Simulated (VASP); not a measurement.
# LaMg3 (P4/mmm) in VASP: notebook

Runs on LaMg3. Level: LDA. Tasks: single point.

Everything below comes from runs of VASP 6.6.1. Logs are shortened: lines on timing, memory, paths and dates and some standing lists are left out, and cuts for length are marked.

## (1) The cell of the first run

Symmetry: P4/mmm, No. 123, tetragonal system. Conventional cell: a = 4.656 Å, b = 4.656 Å, c = 4.865 Å, α = 90.00°, β = 90.00°, γ = 90.00°. Within 4.3 Å of La (site symmetry 4/mmm) lie 12 Mg at 3.29 to 3.37 Å. Mg (site symmetry mmm) has 8 Mg at 3.29 to 3.37 Å and 4 La at 3.37 Å within 4.3 Å. Mg (site symmetry 4/mmm) has 4 La at 3.29 Å and 8 Mg at 3.37 Å within 4.3 Å.

## (2) Single point, LDA

File INCAR:

```
PREC = Accurate
ENCUT = 520
EDIFF = 1E-7
ISMEAR = 1
SIGMA = 0.15
LREAL = F
LASPH = T
NELM = 60
ALGO = Normal
ISIF = 2
LWAVE = F
LCHARG = F
GGA = CA
NBANDS = 16
```

File KPOINTS:

```
Automatic mesh
0
Gamma
  5 5 5
```

File POSCAR:

```
LaMg3
1.0
    4.6556328583      0.0000000000      0.0000000000
    0.0000000000      4.6556328583      0.0000000000
    0.0000000000      0.0000000000      4.8654719579
La Mg
1 3
Direct
    0.0000000000      0.0000000000      0.0000000000
    0.5000000000      0.0000000000      0.5000000000
    0.5000000000      0.5000000000      0.0000000000
    0.0000000000      0.5000000000      0.5000000000
```

Potentials or basis: VASP PAW LDA potentials, release 64 (La, Mg).

Launch:

```sh
$ cat potpaw_LDA.64/La/POTCAR potpaw_LDA.64/Mg/POTCAR > POTCAR
$ mpirun -np 1 vasp_std > vasp.out
```

OUTCAR:

```text
PREC = Accurate
   ENCUT = 520
   EDIFF = 1E-7
   ISMEAR = 1
   LREAL = F
   LASPH = T
   NELM = 60
   ISIF = 2
   GGA = CA

 ion  position               nearest neighbor table
   1  0.000  0.000  0.000-   3 3.29   3 3.29   3 3.29   3 3.29   4 3.37   2 3.37   4 3.37   4 3.37
                             2 3.37   4 3.37   2 3.37   2 3.37
   2  0.500  0.000  0.500-   4 3.29   4 3.29   4 3.29   4 3.29   3 3.37   3 3.37   3 3.37   3 3.37
                             1 3.37   1 3.37   1 3.37   1 3.37
   3  0.500  0.500  0.000-   1 3.29   1 3.29   1 3.29   1 3.29   4 3.37   2 3.37   2 3.37   2 3.37
                             4 3.37   4 3.37   4 3.37   2 3.37
   4  0.000  0.500  0.500-   2 3.29   2 3.29   2 3.29   2 3.29   3 3.37   1 3.37   1 3.37   1 3.37
                             3 3.37   3 3.37   3 3.37   1 3.37

  LATTYP: Found a simple tetragonal cell.
 ALAT       =     4.6556328583
 C/A-ratio  =     1.0450720892

  Lattice vectors:

 A1 = (   4.6556328583,   0.0000000000,   0.0000000000)
 A2 = (   0.0000000000,   4.6556328583,   0.0000000000)
 A3 = (   0.0000000000,   0.0000000000,   4.8654719579)

Analysis of symmetry for initial positions (statically):
=====================================================================
 Subroutine PRICEL returns:
 Original cell was already a primitive cell.

 Routine SETGRP: Setting up the symmetry group for a
 simple tetragonal supercell.

 Subroutine GETGRP returns: Found 16 space group operations
 (whereof 16 operations were pure point group operations)
 out of a pool of 16 trial point group operations.

The static configuration has the point symmetry D_4h.

Analysis of symmetry for dynamics (positions and initial velocities):
=====================================================================
 Subroutine PRICEL returns:
 Original cell was already a primitive cell.

 Routine SETGRP: Setting up the symmetry group for a
 simple tetragonal supercell.

 Subroutine GETGRP returns: Found 16 space group operations
 (whereof 16 operations were pure point group operations)
 out of a pool of 16 trial point group operations.

The dynamic configuration has the point symmetry D_4h.

 Subroutine INISYM returns: Found 16 space group operations
 (whereof 16 operations are pure point group operations),
 and found     1 'primitive' translations

----------------------------------------------------------------------------------------

                                     Primitive cell

  volume of cell :     105.4587

  direct lattice vectors                    reciprocal lattice vectors
     4.655632858  0.000000000  0.000000000     0.214793570  0.000000000  0.000000000
     0.000000000  4.655632858  0.000000000     0.000000000  0.214793570  0.000000000
     0.000000000  0.000000000  4.865471958     0.000000000  0.000000000  0.205529907

  length of vectors
     4.655632858  4.655632858  4.865471958     0.214793570  0.214793570  0.205529907

  position of ions in fractional coordinates (direct lattice)
     0.000000000  0.000000000  0.000000000
     0.500000000  0.000000000  0.500000000
     0.500000000  0.500000000  0.000000000
     0.000000000  0.500000000  0.500000000

  ion indices of the primitive-cell ions
   primitive index   ion index
                 1           1
                 2           2
                 3           3
                 4           4

----------------------------------------------------------------------------------------

 KPOINTS: Automatic mesh

Automatic generation of k-mesh.
 Grid dimensions read from file:
 generate k-points for:    5    5    5

 Generating k-lattice:

  Cartesian coordinates                     Fractional coordinates (reciprocal lattice)
     0.042958714  0.000000000  0.000000000     0.200000000  0.000000000  0.000000000
     0.000000000  0.042958714  0.000000000     0.000000000  0.200000000  0.000000000
     0.000000000  0.000000000  0.041105981     0.000000000  0.000000000  0.200000000

  Length of vectors
     0.042958714  0.042958714  0.041105981

  Shift w.r.t. Gamma in fractional coordinates (k-lattice)
     0.000000000  0.000000000  0.000000000

 Subroutine IBZKPT returns following result:
 ===========================================

 Found     18 irreducible k-points:

 Following reciprocal coordinates:
            Coordinates               Weight
  0.000000  0.000000  0.000000      1.000000
  0.200000  0.000000  0.000000      4.000000
  0.400000  0.000000  0.000000      4.000000
  0.200000  0.200000  0.000000      4.000000
  0.400000  0.200000  0.000000      8.000000
  0.400000  0.400000  0.000000      4.000000
[... 10 lines left out ...]
  0.400000  0.200000  0.400000     16.000000
  0.400000  0.400000  0.400000      8.000000
   k-points           NKPTS =     18   k-points in BZ     NKDIM =     18   number of bands    NBANDS=     16
   number of dos      NEDOS =    301   number of ions     NIONS =      4
   total plane-waves  NPLWV =  46656
   dimension x,y,z NGX =    36 NGY =   36 NGZ =   36
   dimension x,y,z NGXF=    72 NGYF=   72 NGZF=   72
   ions per type =               1   3
   NGX,Y,Z   is equivalent  to a cutoff of  12.86, 12.86, 12.30 a.u.
   NGXF,Y,Z  is equivalent  to a cutoff of  25.71, 25.71, 24.60 a.u.
 SYSTEM =  unknown system
   PREC   = accura    normal or accurate (medium, high low for compatibility)
   ISTART =      0    job   : 0-new  1-cont  2-samecut
   ICHARG =      2    charge: 1-file 2-atom 10-const
   ISPIN  =      1    spin polarized calculation?
   LNONCOLLINEAR =      F non collinear calculations
   LSORBIT =      F    spin-orbit coupling
   LASPH  =      T    aspherical Exc in radial PAW
   ENCUT  =  520.0 eV  38.22 Ry    6.18 a.u.   8.66  8.66  9.05*2*pi/ulx,y,z
   NELM   =     60;   NELMIN=  2; NELMDL= -5     # of ELM steps
   EDIFF  = 0.1E-06   stopping-criterion for ELM
   LREAL  =      F    real-space projection
   EDIFFG = 0.1E-05   stopping-criterion for IOM
   NSW    =      0    number of steps for IOM
   IBRION =     -1    ionic relax: 0-MD 1-quasi-New 2-CG
   NFREE  =      0    steps in history (QN), initial steepest desc. (CG)
   ISIF   =      2    stress and relaxation
   ISYM   =      2    0-nonsym 1-usesym 2-fastsym
   POTIM  = 0.5000    time-step for ionic-motion
   TEBEG  =    0.0;   TEEND  =   0.0 temperature during run
   PSTRESS=    0.0 pullay stress
   NELECT =      17.0000    total number of electrons
   NUPDOWN=      -1.0000    fix difference up-down
   EMIN   =  10.00;   EMAX   =-10.00  energy-range for DOS
   EFERMI =   0.00;   METHOD = LEGACY
   ISMEAR =     1;   SIGMA  =   0.15  broadening in eV -4-tet -1-fermi 0-gaus
   EFERMI_NEDOS =   21; number of points for ismear=-14 and -15
   IALGO  =     38    algorithm
   IMIX   =      4    mixing-type and parameters
     AMIX     =   0.40;   BMIX     =  1.00
     AMIX_MAG =   1.60;   BMIX_MAG =  1.00
  volume/ion in A,a.u.               =      26.36       177.92
  Fermi-wavevector in a.u.,A,eV,Ry     =   0.890971  1.683691 10.800708  0.793830
  Thomas-Fermi vector in A             =   2.012731
   LORBIT       =      0    0 simple, 1 ext, 2 COOP (PROOUT), +10 PAW based schemes
   GGA     = CA    functional components
   LHFCALC =     F    Hartree Fock is set to
   AEXX    =    0.0000 exact exchange contribution
   IVDW    =     0    specifies the selected vdW correction
   LEPSILON=     F    determine dielectric tensor
   LRPA    =     F    only Hartree local field effects (RPA)
 non-spin polarized calculation
 Methfessel and Paxton  Order N= 1 SIGMA  =   0.15
  energy-cutoff  :      520.00
  volume of cell :      105.46
 maximum number of plane-waves:      2867
 NGX is ok and might be reduce to    36
   NGX = 17   NGY = 17   NGZ = 19

 number of electron      17.0000001 magnetization

 Free energy of the ion-electron system (eV)
  ---------------------------------------------------
  ext. energy  EPLUGINS =         0.00000000
  ---------------------------------------------------
  free energy    TOTEN  =       -11.18628089 eV

  energy without entropy =      -11.18949870  energy(sigma->0) =      -11.18735349

 E-fermi :   4.0739     XC(G=0):  -9.0679

 val. band max:        4.0239694346   @ k =   0.0000   0.0000   0.4000
 cond. band min:       4.1001682078   @ k =   0.2000   0.2000   0.0000
 fundamental gap:      0.0761987732
 Fermi energy:         4.0739365769

 k-point     1 :       0.0000    0.0000    0.0000
  band No.  band energies     occupation
      1     -28.4718      2.00000
      2     -12.2295      2.00000
      3     -12.2086      2.00000
      4     -12.2086      2.00000
      5      -1.5879      2.00000
      6       2.7137      2.00000
[... 8 lines left out ...]
     15       5.8231     -0.00000
     16       5.8798     -0.00000

 k-point     2 :       0.2000    0.0000    0.0000
  band No.  band energies     occupation
      1     -28.4700      2.00000
      2     -12.2571      2.00000
      3     -12.2253      2.00000
      4     -12.2048      2.00000
      5      -1.2488      2.00000
      6       2.4109      2.00000
[... 8 lines left out ...]
     15       5.9126     -0.00000
     16       5.9307     -0.00000

 k-point     3 :       0.4000    0.0000    0.0000
  band No.  band energies     occupation
      1     -28.4672      2.00000
      2     -12.3336      2.00000
      3     -12.2186      2.00000
      4     -12.1985      2.00000
      5      -0.3169      2.00000
      6       1.0283      2.00000
[... 8 lines left out ...]
     15       5.9284     -0.00000
     16       5.9288     -0.00000

 k-point     4 :       0.2000    0.2000    0.0000
  band No.  band energies     occupation
      1     -28.4683      2.00000
      2     -12.2546      2.00000
      3     -12.2492      2.00000
      4     -12.2212      2.00000
      5      -0.9275      2.00000
      6       2.5107      2.00000
[... 8 lines left out ...]
     15       5.9056     -0.00000
     16       5.9057     -0.00000

 k-point     5 :       0.4000    0.2000    0.0000
  band No.  band energies     occupation
      1     -28.4656      2.00000
      2     -12.3265      2.00000
      3     -12.2435      2.00000
      4     -12.2146      2.00000
      5      -0.0603      2.00000
      6       1.2367      2.00000
[... 8 lines left out ...]
     15       5.9083     -0.00000
     16       5.9163     -0.00000

 k-point     6 :       0.4000    0.4000    0.0000
  band No.  band energies     occupation
      1     -28.4629      2.00000
      2     -12.3158      2.00000
      3     -12.3138      2.00000
      4     -12.2080      2.00000
      5       0.4667      2.00000
      6       1.6664      2.00000
[... 8 lines left out ...]
     15       5.8839     -0.00000
     16       5.9078     -0.00000
[... 153 lines left out ...]
 k-point    15 :       0.4000    0.0000    0.4000
  band No.  band energies     occupation
      1     -28.4648      2.00000
      2     -12.3212      2.00000
      3     -12.2974      2.00000
      4     -12.1925      2.00000
      5       0.3908      2.00000
      6       1.6037      2.00000
[... 8 lines left out ...]
     15       5.8893     -0.00000
     16       5.8901     -0.00000

 k-point    16 :       0.2000    0.2000    0.4000
  band No.  band energies     occupation
      1     -28.4659      2.00000
      2     -12.3019      2.00000
      3     -12.2458      2.00000
      4     -12.2409      2.00000
      5       0.0801      2.00000
      6       1.3394      2.00000
[... 8 lines left out ...]
     15       5.8765     -0.00000
     16       5.9003     -0.00000

 k-point    17 :       0.4000    0.2000    0.4000
  band No.  band energies     occupation
      1     -28.4632      2.00000
      2     -12.3143      2.00000
      3     -12.2910      2.00000
      4     -12.2352      2.00000
      5       0.6060      2.00000
      6       1.8417      2.00000
[... 8 lines left out ...]
     15       5.8800     -0.00000
     16       5.9122     -0.00000

 k-point    18 :       0.4000    0.4000    0.4000
  band No.  band energies     occupation
      1     -28.4607      2.00000
      2     -12.3041      2.00000
      3     -12.3022      2.00000
      4     -12.2806      2.00000
      5       1.1372      2.00000
      6       1.8404      2.00000
[... 8 lines left out ...]
     15       5.9044     -0.00000
     16       5.9135     -0.00000

------------------------ aborting loop because EDIFF is reached ----------------------------------------

  FORCE on cell =-STRESS in cart. coord.  units (eV):
  Direction    XX          YY          ZZ          XY          YZ          ZX
  --------------------------------------------------------------------------------------
  -------------------------------------------------------------------------------------
  Total       -0.2935074     -0.2935074     -0.4527338      0.0000000     -0.0000000     -0.0000000
  in kB       -4.4590993     -4.4590993     -6.8781405      0.0000000     -0.0000000     -0.0000000
  external PRESSURE =      -5.2654464 kB  Pullay stress =       0.0000000 kB

 VOLUME and BASIS-vectors are now :
 -----------------------------------------------------------------------------
  energy-cutoff  :      520.00
  volume of cell :      105.46
      direct lattice vectors                 reciprocal lattice vectors
     4.655632858  0.000000000  0.000000000     0.214793570  0.000000000  0.000000000
     0.000000000  4.655632858  0.000000000     0.000000000  0.214793570  0.000000000
     0.000000000  0.000000000  4.865471958     0.000000000  0.000000000  0.205529907

 POSITION                                       TOTAL-FORCE (eV/Angst)
 -----------------------------------------------------------------------------------
      0.00000      0.00000      0.00000         0.000000      0.000000      0.000000
      2.32782      0.00000      2.43274         0.000000      0.000000      0.000000
      2.32782      2.32782      0.00000         0.000000      0.000000      0.000000
      0.00000      2.32782      2.43274         0.000000      0.000000      0.000000
 -----------------------------------------------------------------------------------
    total drift:                                0.000000     -0.000000     -0.000000

  FREE ENERGIE OF THE ION-ELECTRON SYSTEM (eV)
  ---------------------------------------------------
  free  energy   TOTEN  =       -11.1862808864 eV

  energy  without entropy=      -11.1894987047  energy(sigma->0) =      -11.18735349
```

Run time: 34 s. Hardware: 1 thread of Intel Xeon Platinum 8259CL at 2.50GHz (Skylake/Cascade Lake), shared host; peak memory 0.19 GiB.

Results:

```yaml
Free_energy: -11.1863 eV
Pressure: -0.5 GPa
```

Stress tensor (GPa, compression positive):
```
-0.45  0.00  0.00
 0.00 -0.45  0.00
 0.00  0.00 -0.69
```

Caveat: spin-orbit coupling is left out, which moves the levels of the heavy elements.

(Part 1 of 2 ends here.)
